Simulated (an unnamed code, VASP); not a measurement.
# Nb3Au in two plane-wave programs

Aim: how closely do two programs agree when they are given the same cell, functional and k mesh? The two relaxations start from unlike cells of this crystal (the structure described is the unnamed code's start), so only their ends are compared.

Program: the unnamed code. Level of theory: plane waves, with VASP 6.6.1 beside it; LDA. Results are calculated unless marked as measured.

**1. Starting point**

Symmetry: Pm-3n, No. 223, cubic system. Conventional cell: a = 5.215 Å, b = 5.215 Å, c = 5.215 Å, α = 90.00°, β = 90.00°, γ = 90.00°. Nb has 2 Nb at 2.61 Å and 4 Au at 2.92 Å nearest. Au has 12 Nb at 2.92 Å nearest. Farther neighbours are not listed.

Structure file:

```
Nb Au
1.0
     5.21500    0.00000    0.00000
     0.00000    5.21500    0.00000
     0.00000    0.00000    5.21500
Nb Au
6 2
Direct
  0.25000 0.00000 0.50000
  0.50000 0.75000 0.00000
  0.75000 0.00000 0.50000
  0.50000 0.25000 0.00000
  0.00000 0.50000 0.75000
  0.00000 0.50000 0.25000
  0.00000 0.00000 0.00000
  0.50000 0.50000 0.50000
```

**2. VASP: relaxation of cell and atoms, LDA**

The relaxed volume is the usual yardstick between codes: in a stiff, nearly cubic crystal its relative difference is about their pressure difference at one cell divided by the bulk modulus.

Lines of VASP's logs that name or quote its potential files are left out.

INCAR

```
SYSTEM = Nb3Au
PREC = Accurate
ENCUT = 500
EDIFF = 1E-07
NELM = 120
ISMEAR = 0
SIGMA = 0.1
LREAL = .FALSE.
ALGO = Normal
GGA = CA
NBANDS = 62
LASPH = .TRUE.
LORBIT = 11
LWAVE = .FALSE.
LCHARG = .FALSE.
ISIF = 3
IBRION = 2
NSW = 80
EDIFFG = -0.005
GGA_COMPAT = .FALSE.
NELMIN = 4
KPAR = 2
```

POSCAR

```
Nb3Au
1.0
    5.1400288969      0.0000000000      0.0000000000
    0.0000000000      5.1400288969      0.0000000000
    0.0000000000      0.0000000000      5.1400288969
Nb Au
6 2
Direct
    0.2500000000      0.0000000000      0.5000000000
    0.5000000000      0.7500000000      0.0000000000
    0.7500000000      0.0000000000      0.5000000000
    0.5000000000      0.2500000000      0.0000000000
    0.0000000000      0.5000000000      0.7500000000
    0.0000000000      0.5000000000      0.2500000000
    0.0000000000      0.0000000000      0.0000000000
    0.5000000000      0.5000000000      0.5000000000
```

KPOINTS

```
Automatic mesh
0
Gamma
6 6 6
0 0 0
```

The projector-augmented-wave data sets are Nb_sv and Au (LDA family, release 64).

Command:

```console
mpirun -np 2 vasp_std
```

Numbers of over 12 decimals in the logs are rounded to 6 here.

Log:

```text
[banner, memory and clock lines left out]
running    2 mpi-ranks, on    1 nodes
 distrk:  each k-point on    1 cores,    2 groups
 distr:  one band on    1 cores,    1 groups

 POSCAR found type information on POSCAR NbAu
 POSCAR found :  2 types and       8 ions
 LDA part: xc-table for (Slater(with rela. corr.)+CA(PZ))
 , standard interpolation
 POSCAR, INCAR and KPOINTS ok, starting setup
 FFT: planning ... GRIDC
 FFT: planning ... GRID_SOFT
 FFT: planning ... GRID
 WAVECAR not read
 entering main loop
       N       E                     dE             d eps       ncg     rms          rms(c)
DAV:   1     0.134259026674E+04    0.13426E+04   -0.52162E+04  2520   0.165E+03
DAV:   2     0.303885719078E+02   -0.13122E+04   -0.12837E+04  3024   0.737E+02
DAV:   3    -0.737870285983E+02   -0.10418E+03   -0.10067E+03  4336   0.163E+02
DAV:   4    -0.829537843863E+02   -0.91668E+01   -0.90006E+01  4344   0.454E+01
DAV:   5    -0.835192162871E+02   -0.56543E+00   -0.56269E+00  4512   0.131E+01    0.233E+01
DAV:   6    -0.786146468257E+02    0.49046E+01   -0.26527E+01  2848   0.246E+01    0.144E+01
DAV:   7    -0.776676069114E+02    0.94704E+00   -0.43503E+00  3800   0.135E+01    0.377E+00
DAV:   8    -0.775539641132E+02    0.11364E+00   -0.70172E-01  3752   0.364E+00    0.191E+00
DAV:   9    -0.775440397168E+02    0.99244E-02   -0.13169E-01  3696   0.187E+00    0.133E+00
DAV:  10    -0.775445092800E+02   -0.46956E-03   -0.26745E-02  3552   0.100E+00    0.207E-01
DAV:  11    -0.775443199510E+02    0.18933E-03   -0.22621E-03  3960   0.275E-01    0.993E-02
DAV:  12    -0.775443408824E+02   -0.20931E-04   -0.11460E-04  4464   0.489E-02    0.820E-02
DAV:  13    -0.775443552367E+02   -0.14354E-04   -0.49361E-05  3472   0.586E-02    0.253E-02
DAV:  14    -0.775443549930E+02    0.24373E-06   -0.53634E-06  3616   0.143E-02    0.997E-03
DAV:  15    -0.775443551808E+02   -0.18780E-06   -0.14533E-06  3888   0.678E-03    0.176E-03
DAV:  16    -0.775443551822E+02   -0.14097E-08   -0.44637E-08  2080   0.164E-03
   1 F= -.77544355E+02 E0= -.77510663E+02  d E =-.775444E+02
 curvature:   0.00 expect dE= 0.000E+00 dE for cont linesearch  0.000E+00
 trial: gam= 0.00000 g(F)=  0.170E-48 g(S)=  0.342E-04 ort = 0.000E+00 (trialstep = 0.100E+01)
 search vector abs. value=  0.342E-04
 bond charge predicted
       N       E                     dE             d eps       ncg     rms          rms(c)
DAV:   1    -0.775448627507E+02   -0.50757E-03   -0.18583E-02  2788   0.104E+00    0.175E-01
DAV:   2    -0.775444485500E+02    0.41420E-03   -0.21153E-03  3616   0.310E-01    0.873E-02
DAV:   3    -0.775443315949E+02    0.11696E-03   -0.36537E-04  4032   0.119E-01    0.333E-02
DAV:   4    -0.775443225551E+02    0.90398E-05   -0.12572E-04  3976   0.471E-02    0.257E-02
DAV:   5    -0.775443275941E+02   -0.50390E-05   -0.15928E-05  4080   0.188E-02    0.131E-02
DAV:   6    -0.775443321632E+02   -0.45692E-05   -0.23788E-05  4192   0.189E-02    0.704E-03
DAV:   7    -0.775443320814E+02    0.81773E-07   -0.28325E-06  4152   0.937E-03    0.186E-03
DAV:   8    -0.775443320819E+02   -0.41291E-09   -0.95387E-08  1680   0.216E-03
   2 F= -.77544332E+02 E0= -.77510684E+02  d E =0.231003E-04
 trial-energy change:    0.000023  1 .order    0.000021   -0.000034    0.000075
 step:   0.2842(harm=  0.3123)  dis= 0.00000  next Energy=   -77.544360 (dE=-0.481E-05)
 bond charge predicted
       N       E                     dE             d eps       ncg     rms          rms(c)
DAV:   1    -0.775446293148E+02   -0.29723E-03   -0.95089E-03  2776   0.746E-01    0.124E-01
DAV:   2    -0.775444191049E+02    0.21021E-03   -0.10821E-03  3618   0.222E-01    0.623E-02
DAV:   3    -0.775443597009E+02    0.59404E-04   -0.18562E-04  4028   0.848E-02    0.240E-02
DAV:   4    -0.775443550679E+02    0.46330E-05   -0.65485E-05  3978   0.339E-02    0.185E-02
DAV:   5    -0.775443576709E+02   -0.26030E-05   -0.81606E-06  4072   0.135E-02    0.948E-03
DAV:   6    -0.775443600591E+02   -0.23881E-05   -0.12404E-05  4194   0.137E-02    0.506E-03
DAV:   7    -0.775443600071E+02    0.51923E-07   -0.14542E-06  3814   0.674E-03    0.135E-03
DAV:   8    -0.775443600080E+02   -0.86038E-09   -0.57110E-08  1572   0.192E-03
   3 F= -.77544360E+02 E0= -.77510680E+02  d E =-.482580E-05
 curvature:  -0.16 expect dE=-0.923E-07 dE for cont linesearch -0.923E-07
 trial: gam=-0.11422 g(F)=  0.712E-49 g(S)=  0.592E-06 ort = 0.450E-05 (trialstep = 0.857E+00)
 search vector abs. value=  0.103E-07
 reached required accuracy - stopping structural energy minimisation
```

From OUTCAR (step 2):

```text
ion  position               nearest neighbor table
   1  0.250  0.000  0.500-   3 2.57   3 2.57   8 2.87   7 2.87   8 2.87   7 2.87
   2  0.500  0.750  0.000-   4 2.57   4 2.57   8 2.87   8 2.87   7 2.87   7 2.87
   3  0.750  0.000  0.500-   1 2.57   1 2.57   8 2.87   7 2.87   8 2.87   7 2.87
   4  0.500  0.250  0.000-   2 2.57   2 2.57   8 2.87   8 2.87   7 2.87   7 2.87
   5  0.000  0.500  0.750-   6 2.57   6 2.57   8 2.87   7 2.87   7 2.87   8 2.87
   6  0.000  0.500  0.250-   5 2.57   5 2.57   8 2.87   7 2.87   7 2.87   8 2.87
   7  0.000  0.000  0.000-   1 2.87   2 2.87   3 2.87   4 2.87   5 2.87   6 2.87   1 2.87   3 2.87
                             5 2.87   6 2.87   2 2.87   4 2.87
   8  0.500  0.500  0.500-   1 2.87   2 2.87   3 2.87   4 2.87   5 2.87   6 2.87   2 2.87   4 2.87
                             1 2.87   3 2.87   5 2.87   6 2.87

  LATTYP: Found a simple cubic cell.
 ALAT       =     5.1400288969

 Subroutine GETGRP returns: Found 48 space group operations
 (whereof 24 operations were pure point group operations)

The static configuration has the point symmetry T_h .
 The point group associated with its full space group is O_h .

 Found     20 irreducible k-points:

   k-points           NKPTS =     20   k-points in BZ     NKDIM =     20   number of bands    NBANDS=     62

   dimension x,y,z NGX =    40 NGY =   40 NGZ =   40
   dimension x,y,z NGXF=    80 NGYF=   80 NGZF=   80

   ENCUT  =  500.0 eV  36.75 Ry    6.06 a.u.   9.37  9.37  9.37*2*pi/ulx,y,z

   NELECT =     100.0000    total number of electrons

 k-points in reciprocal lattice and weights: Automatic mesh
   0.00000000  0.00000000  0.00000000       0.005
   0.16666667  0.00000000  0.00000000       0.028
   0.33333333  0.00000000  0.00000000       0.028
   0.50000000  0.00000000  0.00000000       0.014
   0.16666667  0.16666667  0.00000000       0.056
   0.33333333  0.16666667  0.00000000       0.111
   0.50000000  0.16666667  0.00000000       0.056
   0.33333333  0.33333333  0.00000000       0.056
   0.50000000  0.33333333  0.00000000       0.056
[...]
0.50000000  0.50000000  0.33333333       0.028
   0.50000000  0.50000000  0.50000000       0.005

 average (electrostatic) potential at core
       1 -76.4062       2 -76.4062       3 -76.4062       4 -76.4062       5 -76.4062
       6 -76.4062       7 -63.0683       8 -63.0683

 E-fermi :  11.7298

 k-point     1 :       0.0000    0.0000    0.0000
  band No.  band energies     occupation
    ...
     45       9.5793      2.00000
     46       9.9266      2.00000
     47      10.6274      2.00000
     48      10.6274      2.00000
     49      10.6274      2.00000
     50      11.8244      0.18108
     51      11.8244      0.18108
     52      11.9590      0.00119
     53      11.9590      0.00119
     54      11.9590      0.00119
    ...

 k-point     2 :       0.1667    0.0000    0.0000
  band No.  band energies     occupation
    ...
     45       9.9476      2.00000
     46      10.1253      2.00000
     47      10.2150      2.00000
     48      10.5857      2.00000
     49      10.5857      2.00000
     50      11.8116      0.24734
     51      11.9114      0.01025
     52      11.9631      0.00097
     53      12.0423      0.00001
     54      12.0423      0.00001
    ...

 k-point     3 :       0.3333    0.0000    0.0000
  band No.  band energies     occupation
    ...
     47      10.7854      2.00000
     48      10.7854      2.00000
     49      10.8683      2.00000
     50      11.7019      1.30728
     51      11.7092      1.22940
     52      11.8731      0.04274
     53      11.8731      0.04274
     54      12.0953      0.00000
     55      14.1758      0.00000
     56      14.1967      0.00000
    ...

  Total       -0.0057202     -0.0057202     -0.0057202     -0.0000000      0.0000000     -0.0000000
  in kB       -0.0675033     -0.0675033     -0.0675033     -0.0000000      0.0000000     -0.0000000
  external PRESSURE =      -0.0675033 kB  Pullay stress =       0.0000000 kB

  energy-cutoff  :      500.00
  volume of cell :      135.77
      direct lattice vectors                 reciprocal lattice vectors
     5.139645756  0.000000000  0.000000000     0.194565938  0.000000000 -0.000000000
    -0.000000000  5.139645756  0.000000000    -0.000000000  0.194565938  0.000000000
     0.000000000  0.000000000  5.139645756    -0.000000000 -0.000000000  0.194565938

 POSITION                                       TOTAL-FORCE (eV/Angst)
 -----------------------------------------------------------------------------------
      1.28491      0.00000      2.56982        -0.000000      0.000000     -0.000000
      2.56982      3.85473      0.00000        -0.000000      0.000000      0.000000
      3.85473      0.00000      2.56982         0.000000     -0.000000      0.000000
      2.56982      1.28491      0.00000        -0.000000     -0.000000      0.000000
     -0.00000      2.56982      3.85473        -0.000000      0.000000      0.000000
     -0.00000      2.56982      1.28491         0.000000      0.000000     -0.000000
      0.00000      0.00000      0.00000         0.000000     -0.000000      0.000000
      2.56982      2.56982      2.56982         0.000000     -0.000000      0.000000
 -----------------------------------------------------------------------------------
    total drift:                                0.000000     -0.000000      0.000000

  FREE ENERGIE OF THE ION-ELECTRON SYSTEM (eV)
  ---------------------------------------------------
  free  energy   TOTEN  =       -77.5443600080 eV

  energy  without entropy=      -77.4770008760  energy(sigma->0) =      -77.51068044

 reached required accuracy - stopping structural energy minimisation

 total charge
# of ion       s       p       d       tot
------------------------------------------
    1        2.213   6.006   2.543  10.762
    2        2.213   6.006   2.543  10.762
    3        2.213   6.006   2.543  10.762
    4        2.213   6.006   2.543  10.762
    5        2.213   6.006   2.543  10.762
    6        2.213   6.006   2.543  10.762
    7        0.751   0.663   8.514   9.928
    8        0.751   0.663   8.514   9.928
--------------------------------------------------
tot         14.779  37.363  32.286  84.428

[... 3 further parts left out ...]
```

[end of part 1 of 2]

[Lines on the potential files, build, host, timing and source positions are cut from VASP's logs without a mark.]

[Logs are printed without paths, hosts, clocks, repeated set-up lines and the standing remarks that a program may print on its own settings, such as how far it seeks lower states.]

[Hosts, paths, dates, database ids (printed as entryN), source tags and the programs' standing remarks are cut or masked in the printed files.]

[VASP runs that did not converge can be left out without a line of their own.]
